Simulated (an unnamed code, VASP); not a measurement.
# WN2: VASP beside the unnamed code

Aim: how closely do two programs agree when they are given the same cell, functional and k mesh? The cell is taken from a series of VASP runs on this material, whose earlier steps may have relaxed, scaled or displaced it; both programs get it as it stands. Other levels of theory on this material are compared in a session of their own.

Calculated with the unnamed code; plane waves, with VASP 6.6.1 beside it; band structure at LDA, spin-orbit coupling.

## 1. Set-up

It takes space group P-6m2 (No. 187, hexagonal). Conventional cell: a = 2.916 Å, b = 2.916 Å, c = 3.901 Å, α = 90.00°, β = 90.00°, γ = 120.00°. Nearest to W lie 6 N at 2.09 Å. Nearest to N lie 1 N at 1.41 Å and 3 W at 2.09 Å. Farther neighbours and most contacts between anions are not listed.

## 2. The unnamed code: band structure, LDA, spin-orbit coupling

The unnamed code runs on its fully relativistic PAW (standard-fr) files.

Levels along a path test the potential and the projectors away from the mesh points.

The input, input.yaml:

```yaml
crystal:
  lattice:
    - [2.916412052, 0.0, 0.0]
    - [-1.458206026, 2.525686925, 0.0]
    - [0.0, 0.0, 3.901109]
  atoms:
    - { symbol: W, position: [0.666666667, 0.333333333, 0.5] }
    - { symbol: "N", position: [0.0, 0.0, 0.8186871554] }
    - { symbol: "N", position: [0.0, 0.0, 0.1813128446] }
hamiltonian:
  xc: lda
  pseudopotentials: { kind: paw_fr }
magnetization:
  noncollinear: true
  spin_orbit: true
kpoints:
  mp_grid: { grid: [10, 10, 8] }
  band_path:
    path:
      - [0.0, 0.0, 0.0]
      - [0.13333, 0.0, 0.0]
      - [0.3, 0.0, 0.0]
      - [0.46667, 0.0, 0.0]
      - [0.46667, 0.06667, 0.0]
      - [0.41111, 0.17778, 0.0]
      - [0.35556, 0.28889, 0.0]
      - [0.28889, 0.28889, 0.0]
      - [0.17778, 0.17778, 0.0]
      - [0.06667, 0.06667, 0.0]
      - [0.0, 0.0, 0.03333]
      - [0.0, 0.0, 0.2]
      - [0.0, 0.0, 0.36667]
      - [0.0, 0.0, 0.5]
      - [0.16667, 0.0, 0.5]
      - [0.3, 0.0, 0.5]
      - [0.46667, 0.0, 0.5]
      - [0.46667, 0.06667, 0.5]
      - [0.41111, 0.17778, 0.5]
      - [0.35556, 0.28889, 0.5]
      - [0.33333, 0.33333, 0.5]
      - [0.28889, 0.28889, 0.5]
      - [0.17778, 0.17778, 0.5]
      - [0.06667, 0.06667, 0.5]
      - [0.5, 0.0, 0.46667]
      - [0.5, 0.0, 0.3]
      - [0.5, 0.0, 0.13333]
      - [0.33333, 0.33333, 0.0]
      - [0.33333, 0.33333, 0.16667]
      - [0.33333, 0.33333, 0.33333]
      - [0.33333, 0.33333, 0.5]
    npoints: 1
scf:
  occupations: { method: gaussian, width: 0.02 }
  n_extra_bands: 14
output:
  forces: true
  stress: true
  eigenvalues: true
```

On the command line:

```sh
> dft run input.yaml --threads 2 --pin off --max-ram 4608MiB --backend cpu --events-out ev --progress --plain --runs-dir out
```

Numbers of over 12 decimals in the logs are rounded to 6 here.

Log:

```text
scf.n_extra_bands = 14 over 24 filled bands (N_el = 24.0): the run solves 38 bands
Engine: dft, aarch64-unknown-linux-gnu
Pseudopotentials: kind: paw_fr
Pseudopotential: W, paw_fr, valence charge 14, recommended cutoff 420 eV (normal), W.paw#standard-fr
Pseudopotential: N, paw_fr, valence charge 5, recommended cutoff 420 eV (normal), N.paw#standard-fr
Functional definition: SPW92
  exchange = slater_x
  correlation = pw_c
non-collinear run that drives no moment, with spin-orbit: no starting moment large enough to seed its density (crystal.atoms[].spin), no starting occupations that ask for one, no magnetisation constraint and no magnetic field, so the semilocal B_xc is pinned to zero
Crystal: 3 atoms, lattice volume = 28.735 Å³
Basis set: ecut = 420 eV, 565 PW (Γ)
Bands: 38, of which v1, the nominal top of the filled ones, is band 24 counted from 1 (23 counted from 0)
Symmetry: 12 space group operations + 12 with time reversal
Magnetic group: BNS 187.210 (UNI 1440), of the structure as read, at distance tolerance 3.1e-5 Å
k-points: 70 of 800 (time reversal used)
Projection manifold: j_resolved (fully-relativistic pseudo-atomic orbitals)
Non-local potential: W, projectors of the file, l = 0: 3, l = 1: 4, l = 2: 4, l = 3: 2
Non-local potential: N, projectors of the file, l = 0: 2, l = 1: 4, l = 2: 2
PAW form: soft (Blöchl's): semilocal exchange-correlation on the pseudo side does not see the compensation charge
PAW frozen core: W, regenerated for the run's functional, and the local potential with it (the file was generated under x = pbe(κ = 0.804, μ = 0.219515), c = pbe(β = 0.066725))
PAW frozen core: N, regenerated for the run's functional, and the local potential with it (the file was generated under x = pbe(κ = 0.804, μ = 0.219515), c = pbe(β = 0.066725))
PAW one-centre angular grid: W, 590 points (default); XC on 64 Gauss nodes
PAW one-centre angular grid: N, 110 points (default); XC on 64 Gauss nodes
Initial density: superposition of atomic densities (chi_scale 0.1, normalization cell, long waves kept (reshape's long-wave potential 0.00 eV rms))
Initial wavefunctions: pseudopotential atomic-orbital guess
Functional: x = slater, c = lda
SCF iter   1: F=—  HF=-10903.488608 eV  |F-HF|=—  |Δ(HF+E_count)|=         —  Δρ=9.74e-2  dr2=1.99e0  dr2_m=0.00e0 (ungated)  ethr=3.10e-3  |M|=0.00e0 ∫|m|=0.00e0 μB  |m|>n=0.0e0 m-floor=0.0e0 τ_xc=0.0e0  β_m=0.30  ⟨swp⟩=5.9  Hψ=13037  notcnv=0  defer=106
preconditioner: auto → none  [insulator: Δε(μ)=1.280 eV  Ē_g=14.533 eV  σ=0.020 eV  W_gap=1.00  n_scr=8 (ndim 8)  ℏωp=27.7 eV  f_vac=0.000  D(μ)=0.00/eV (n_scr^D=0)  ε∞_Penn≈4.6]
SCF iter   2: F=—  HF=-10902.927123 eV  |F-HF|=—  |Δ(HF+E_count)|=   5.61e-1  Δρ=5.00e-2  dr2=4.78e-1  dr2_m=0.00e0 (ungated)  ethr=3.10e-3  |M|=0.00e0 ∫|m|=0.00e0 μB  |m|>n=0.0e0 m-floor=0.0e0 τ_xc=0.0e0  β_m=0.40  ⟨swp⟩=2.0  Hψ=4370  notcnv=0  defer=538
SCF iter   3: F=—  HF=-10902.809001 eV  |F-HF|=—  |Δ(HF+E_count)|=   1.18e-1  Δρ=2.73e-2  dr2=1.76e-1  dr2_m=0.00e0 (ungated)  ethr=1.99e-3  |M|=0.00e0 ∫|m|=0.00e0 μB  |m|>n=0.0e0 m-floor=0.0e0 τ_xc=0.0e0  β_m=0.36  ⟨swp⟩=2.0  Hψ=3544  notcnv=0  defer=538
SCF iter   4: F=—  HF=-10902.773895 eV  |F-HF|=—  |Δ(HF+E_count)|=   3.51e-2  Δρ=1.08e-2  dr2=1.15e-2  dr2_m=0.00e0 (ungated)  ethr=7.32e-4  |M|=0.00e0 ∫|m|=0.00e0 μB  |m|>n=0.0e0 m-floor=0.0e0 τ_xc=0.0e0  β_m=0.53  ⟨swp⟩=2.0  Hψ=3628  notcnv=0  defer=538
SCF iter   5: F=—  HF=-10902.772723 eV  |F-HF|=—  |Δ(HF+E_count)|=   1.17e-3  Δρ=1.10e-3  dr2=1.34e-4  dr2_m=0.00e0 (ungated)  ethr=4.78e-5  |M|=0.00e0 ∫|m|=0.00e0 μB  |m|>n=0.0e0 m-floor=0.0e0 τ_xc=0.0e0  β_m=0.67  ⟨swp⟩=2.3  Hψ=3576  notcnv=0  defer=538
SCF iter   6: F=—  HF=-10902.772721 eV  |F-HF|=—  |Δ(HF+E_count)|=   1.84e-6  Δρ=9.72e-5  dr2=1.43e-6  dr2_m=0.00e0 (ungated)  ethr=5.58e-7  |M|=0.00e0 ∫|m|=0.00e0 μB  |m|>n=0.0e0 m-floor=0.0e0 τ_xc=0.0e0  β_m=0.68  ⟨swp⟩=2.6  Hψ=3776  notcnv=0  defer=538
SCF iter   7: F=—  HF=-10902.772720 eV  |F-HF|=—  |Δ(HF+E_count)|=   1.08e-6  Δρ=2.61e-5  dr2=6.37e-8  dr2_m=0.00e0 (ungated)  ethr=4.17e-10  |M|=0.00e0 ∫|m|=0.00e0 μB  |m|>n=0.0e0 m-floor=0.0e0 τ_xc=0.0e0  β_m=0.75  ⟨swp⟩=11.5  Hψ=14695  notcnv=0
SCF iter   8: F=-10902.772720 eV  HF=-10902.772720 eV  |F-HF|=9.15e-10  |Δ(HF+E_count)|=   1.19e-9  Δρ=3.66e-6  dr2=1.85e-9  dr2_m=0.00e0 (ungated)  ethr=2.65e-10  |M|=0.00e0 ∫|m|=0.00e0 μB  |m|>n=0.0e0 m-floor=0.0e0 τ_xc=0.0e0  ⟨swp⟩=2.2  Hψ=7198  notcnv=0
SCF 1 converged in 8 iterations: F = -10902.772720 eV  dr2 = 1.85e-9
  greatest PAW one-centre occupation: 1.000 electrons in one spin orbital (limit 2), on the W atom at site 0 (counted from 0), in its partial waves of l = 0
NSCF: frozen V_eff on 31 k-points
SCF converged after 8 iterations
Magnetization: |M| = 0.0000 μB,  M = (+0.0000, +0.0000, +0.0000) μB
Absolute magnetization: 0.0000 μB (∫|m|)
  site 0: m = (+0.0000, +0.0000, +0.0000) μB, |m| = 0.0000 μB  (R = 0.86 Å)
  site 1: m = (+0.0000, +0.0000, +0.0000) μB, |m| = 0.0000 μB  (R = 0.58 Å)
  site 2: m = (+0.0000, +0.0000, +0.0000) μB, |m| = 0.0000 μB  (R = 0.58 Å)
Free energy (F): -10902.772720 eV
Harris-Foulkes:  -10902.772720 eV  (|F-HF|=9.15e-10)
Internal energy: -10902.772720 eV  (E = F + TS)
E sigma→0 (E₀):  -10902.772720 eV
Fermi energy:    17.908767 eV
--- Per-component energies (eV) ---
  E_band       = -97.440309
  E_kinetic    = 714.229482
  E_local      = -1068.632682  (includes V_loc(G=0)·N_el)
  E_nonlocal   = 93.504739
  E_hartree    = 361.444942
  E_xc         = -383.669908
  E_vxc        = -390.749362  (∫ρ·V_xc dr)
  E_paw        = -8565.106037  (= ΣΔE_a)
  E_vpaw       = -168.683587  (= ΣTr[D̂ρ^β])
  E_aug_tail   = 0.000137  (compensation charges beyond the density's cutoff)
  E_ewald      = -2054.996313
  E_core_change = 0.452920  (= ΣΔE_core)
  E_smearing   = -0.000000  (= −TS)
  E_closure    = 0.000000  (closes the sum)
  Σ components = -10902.772720   (vs F -10902.772720, Δ=0.00e0)
--- Forces (eV/Å), atoms counted from 1 ---
  atom   1  W      0.00000000    -0.00000000     0.00000000
  atom   2  N     -0.00000000    -0.00000000     0.00361813
  atom   3  N     -0.00000000    -0.00000000    -0.00361813
  max |Σ_I F_I| component: 6.94e-16 eV/Å
--- Stress (GPa, compression-positive) ---
      -12.542051       0.000000       0.000000
        0.000000     -12.542051       0.000000
        0.000000       0.000000     -14.408306
  P = ⅓ Tr σ = -13.1641 GPa (-131.641 kbar)
--- Band table (eV; the first three rows and the last of 70) ---
  k-point 0: bands = [... 20 lower, 15.3243, 15.3243, 16.1867, 16.1867, 18.4423, 18.4423, 18.8718, 18.8718, ... 10 higher]
  k-point 1: bands = [... 20 lower, 14.8408, 15.0544, 16.0542, 16.0542, 18.6268, 19.0147, 19.1283, 19.1283, ... 10 higher]
  k-point 2: bands = [... 20 lower, 14.1977, 14.2936, 15.5955, 15.5955, 19.2215, 19.5197, 19.5197, 19.7673, ... 10 higher]
  k-point 69: bands = [... 20 lower, 14.1450, 14.4561, 17.0479, 17.3749, 18.5015, 18.7184, 19.7290, 19.8950, ... 10 higher]
```

The job ended after 14 s (2 threads of Arm Neoverse V1, shared host; peak memory 0.46 GiB; 28 s of CPU time).

## 3. VASP: band structure, LDA, spin-orbit coupling

The same cell, functional (in two slightly different forms), mesh and smearing now go to VASP, with its own data sets and cutoff.

Lines of VASP's logs that name or quote its potential files are left out.

The input, INCAR:

```
SYSTEM = WN2
PREC = Accurate
ENCUT = 520
EDIFF = 1E-06
NELM = 100
ISMEAR = 0
SIGMA = 0.02
LREAL = .FALSE.
ALGO = Normal
GGA = CA
LNONCOLLINEAR = .TRUE.
MAGMOM = 0 0 0 0 0 0 0 0 0
NBANDS = 28
GGA_COMPAT = .FALSE.
LASPH = .TRUE.
LSORBIT = .TRUE.
LMAXMIX = 4
LORBIT = 11
LWAVE = .FALSE.
LCHARG = .FALSE.
KPAR = 4
ISIF = 2
```

The input, POSCAR:

```
WN2
1.0
    2.9164120520      0.0000000000      0.0000000000
   -1.4582060260      2.5256869250      0.0000000000
    0.0000000000      0.0000000000      3.9011090000
W N
1 2
Direct
    0.6666666670      0.3333333330      0.5000000000
    0.0000000000      0.0000000000      0.8186871554
    0.0000000000      0.0000000000      0.1813128446
```

The input, KPOINTS:

```
Automatic mesh
0
Gamma
10 10 8
0 0 0
```

The input, KPOINTS_OPT:

```
Line mode
16
Line-mode
Reciprocal
  0.00000000   0.00000000   0.00000000 GAMMA
  0.50000000   0.00000000   0.00000000 M

  0.50000000   0.00000000   0.00000000 M
  0.33333333   0.33333333   0.00000000 K

  0.33333333   0.33333333   0.00000000 K
  0.00000000   0.00000000   0.00000000 GAMMA

  0.00000000   0.00000000   0.00000000 GAMMA
  0.00000000   0.00000000   0.50000000 A

  0.00000000   0.00000000   0.50000000 A
  0.50000000   0.00000000   0.50000000 L

  0.50000000   0.00000000   0.50000000 L
  0.33333333   0.33333333   0.50000000 H

  0.33333333   0.33333333   0.50000000 H
  0.00000000   0.00000000   0.50000000 A

  0.50000000   0.00000000   0.50000000 L
  0.50000000   0.00000000   0.00000000 M

  0.33333333   0.33333333   0.00000000 K
  0.33333333   0.33333333   0.50000000 H
```

The projector-augmented-wave data sets are W and N (LDA family, release 64).

On the command line:

```sh
> mpirun -np 4 vasp_ncl
```

Log:

```text
[banner, memory and clock lines left out]
running    4 mpi-ranks, on    1 nodes
 distrk:  each k-point on    1 cores,    4 groups
 distr:  one band on    1 cores,    1 groups

 POSCAR found type information on POSCAR W N
 POSCAR found :  2 types and       3 ions
 LDA part: xc-table for (Slater(with rela. corr.)+CA(PZ))
 , standard interpolation
 POSCAR, INCAR and KPOINTS ok, starting setup
 FFT: planning ... GRIDC
 FFT: planning ... GRID_SOFT
 FFT: planning ... GRID
 WAVECAR not read
 entering main loop
       N       E                     dE             d eps       ncg     rms          rms(c)
DAV:   1     0.616284263832E+02    0.61628E+02   -0.78438E+03  6160   0.108E+03
DAV:   2    -0.324720719033E+02   -0.94100E+02   -0.87015E+02  7508   0.265E+02
DAV:   3    -0.375153767839E+02   -0.50433E+01   -0.49240E+01  7580   0.573E+01
DAV:   4    -0.375751141970E+02   -0.59737E-01   -0.59522E-01  7404   0.642E+00
DAV:   5    -0.375757552716E+02   -0.64107E-03   -0.64088E-03  7452   0.596E-01    0.373E+01
DAV:   6    -0.345651701518E+02    0.30106E+01   -0.86979E+00  7604   0.273E+01    0.117E+01
DAV:   7    -0.342352660498E+02    0.32990E+00   -0.12826E+00  7412   0.125E+01    0.119E+01
DAV:   8    -0.341533931556E+02    0.81873E-01   -0.18844E-01  6892   0.436E+00    0.204E+00
DAV:   9    -0.341456319693E+02    0.77612E-02   -0.27889E-02  6656   0.150E+00    0.674E-01
DAV:  10    -0.341453305685E+02    0.30140E-03   -0.20189E-03  7588   0.371E-01    0.497E-01
DAV:  11    -0.341452625801E+02    0.67988E-04   -0.29748E-04  6980   0.146E-01    0.116E-01
DAV:  12    -0.341452346132E+02    0.27967E-04   -0.43065E-05  6892   0.552E-02    0.383E-02
DAV:  13    -0.341452350156E+02   -0.40240E-06   -0.13853E-06  6352   0.109E-02
   1 F= -.34145235E+02 E0= -.34145235E+02  d E =-.172002E-33  mag=     0.0000     0.0000    -0.0000
 Start KPOINTS_OPT (optional k-point list driver)
k-point batch [1-110\144]
       N       E                     dE             ncg
DAV:   1     0.105954358039E+05   -0.37905E+05     6160
DAV:   2     0.478870704294E+03   -0.10117E+05     7576
DAV:   3    -0.323932787729E+02   -0.51126E+03     7660
DAV:   4    -0.383911495803E+02   -0.59979E+01     7444
DAV:   5    -0.384674612612E+02   -0.76312E-01     7332
DAV:   6    -0.384694170373E+02   -0.19558E-02     7564
DAV:   7    -0.384694772127E+02   -0.60175E-04     6592
DAV:   8    -0.384694793535E+02   -0.21407E-05     5344
DAV:   9    -0.384694795046E+02   -0.15115E-06     4208
k-point batch [111-144\144]
       N       E                     dE             ncg
DAV:   1     0.347435997828E+05   -0.20133E+05     1904
DAV:   2     0.317951755461E+05   -0.29484E+04     2304
DAV:   3     0.316499791408E+05   -0.14520E+03     2392
DAV:   4     0.316484032821E+05   -0.15759E+01     2332
DAV:   5     0.316483823560E+05   -0.20926E-01     2276
DAV:   6     0.316483818777E+05   -0.47828E-03     2328
DAV:   7     0.316483818614E+05   -0.16240E-04     1996
DAV:   8     0.316483818608E+05   -0.61751E-06     1748
```

Hardware: 4 MPI ranks of Intel Xeon Platinum 8488C (Sapphire Rapids), shared host.

(Part 1 of 2 ends here.)

[Lines on the potential files, build, host, timing and source positions are cut from VASP's logs without a mark.]

[Logs are printed without paths, hosts, clocks, repeated set-up lines and the standing remarks that a program may print on its own settings, such as how far it seeks lower states.]

[Hosts, paths, dates, database ids (printed as entryN), source tags and the programs' standing remarks are cut or masked in the printed files.]
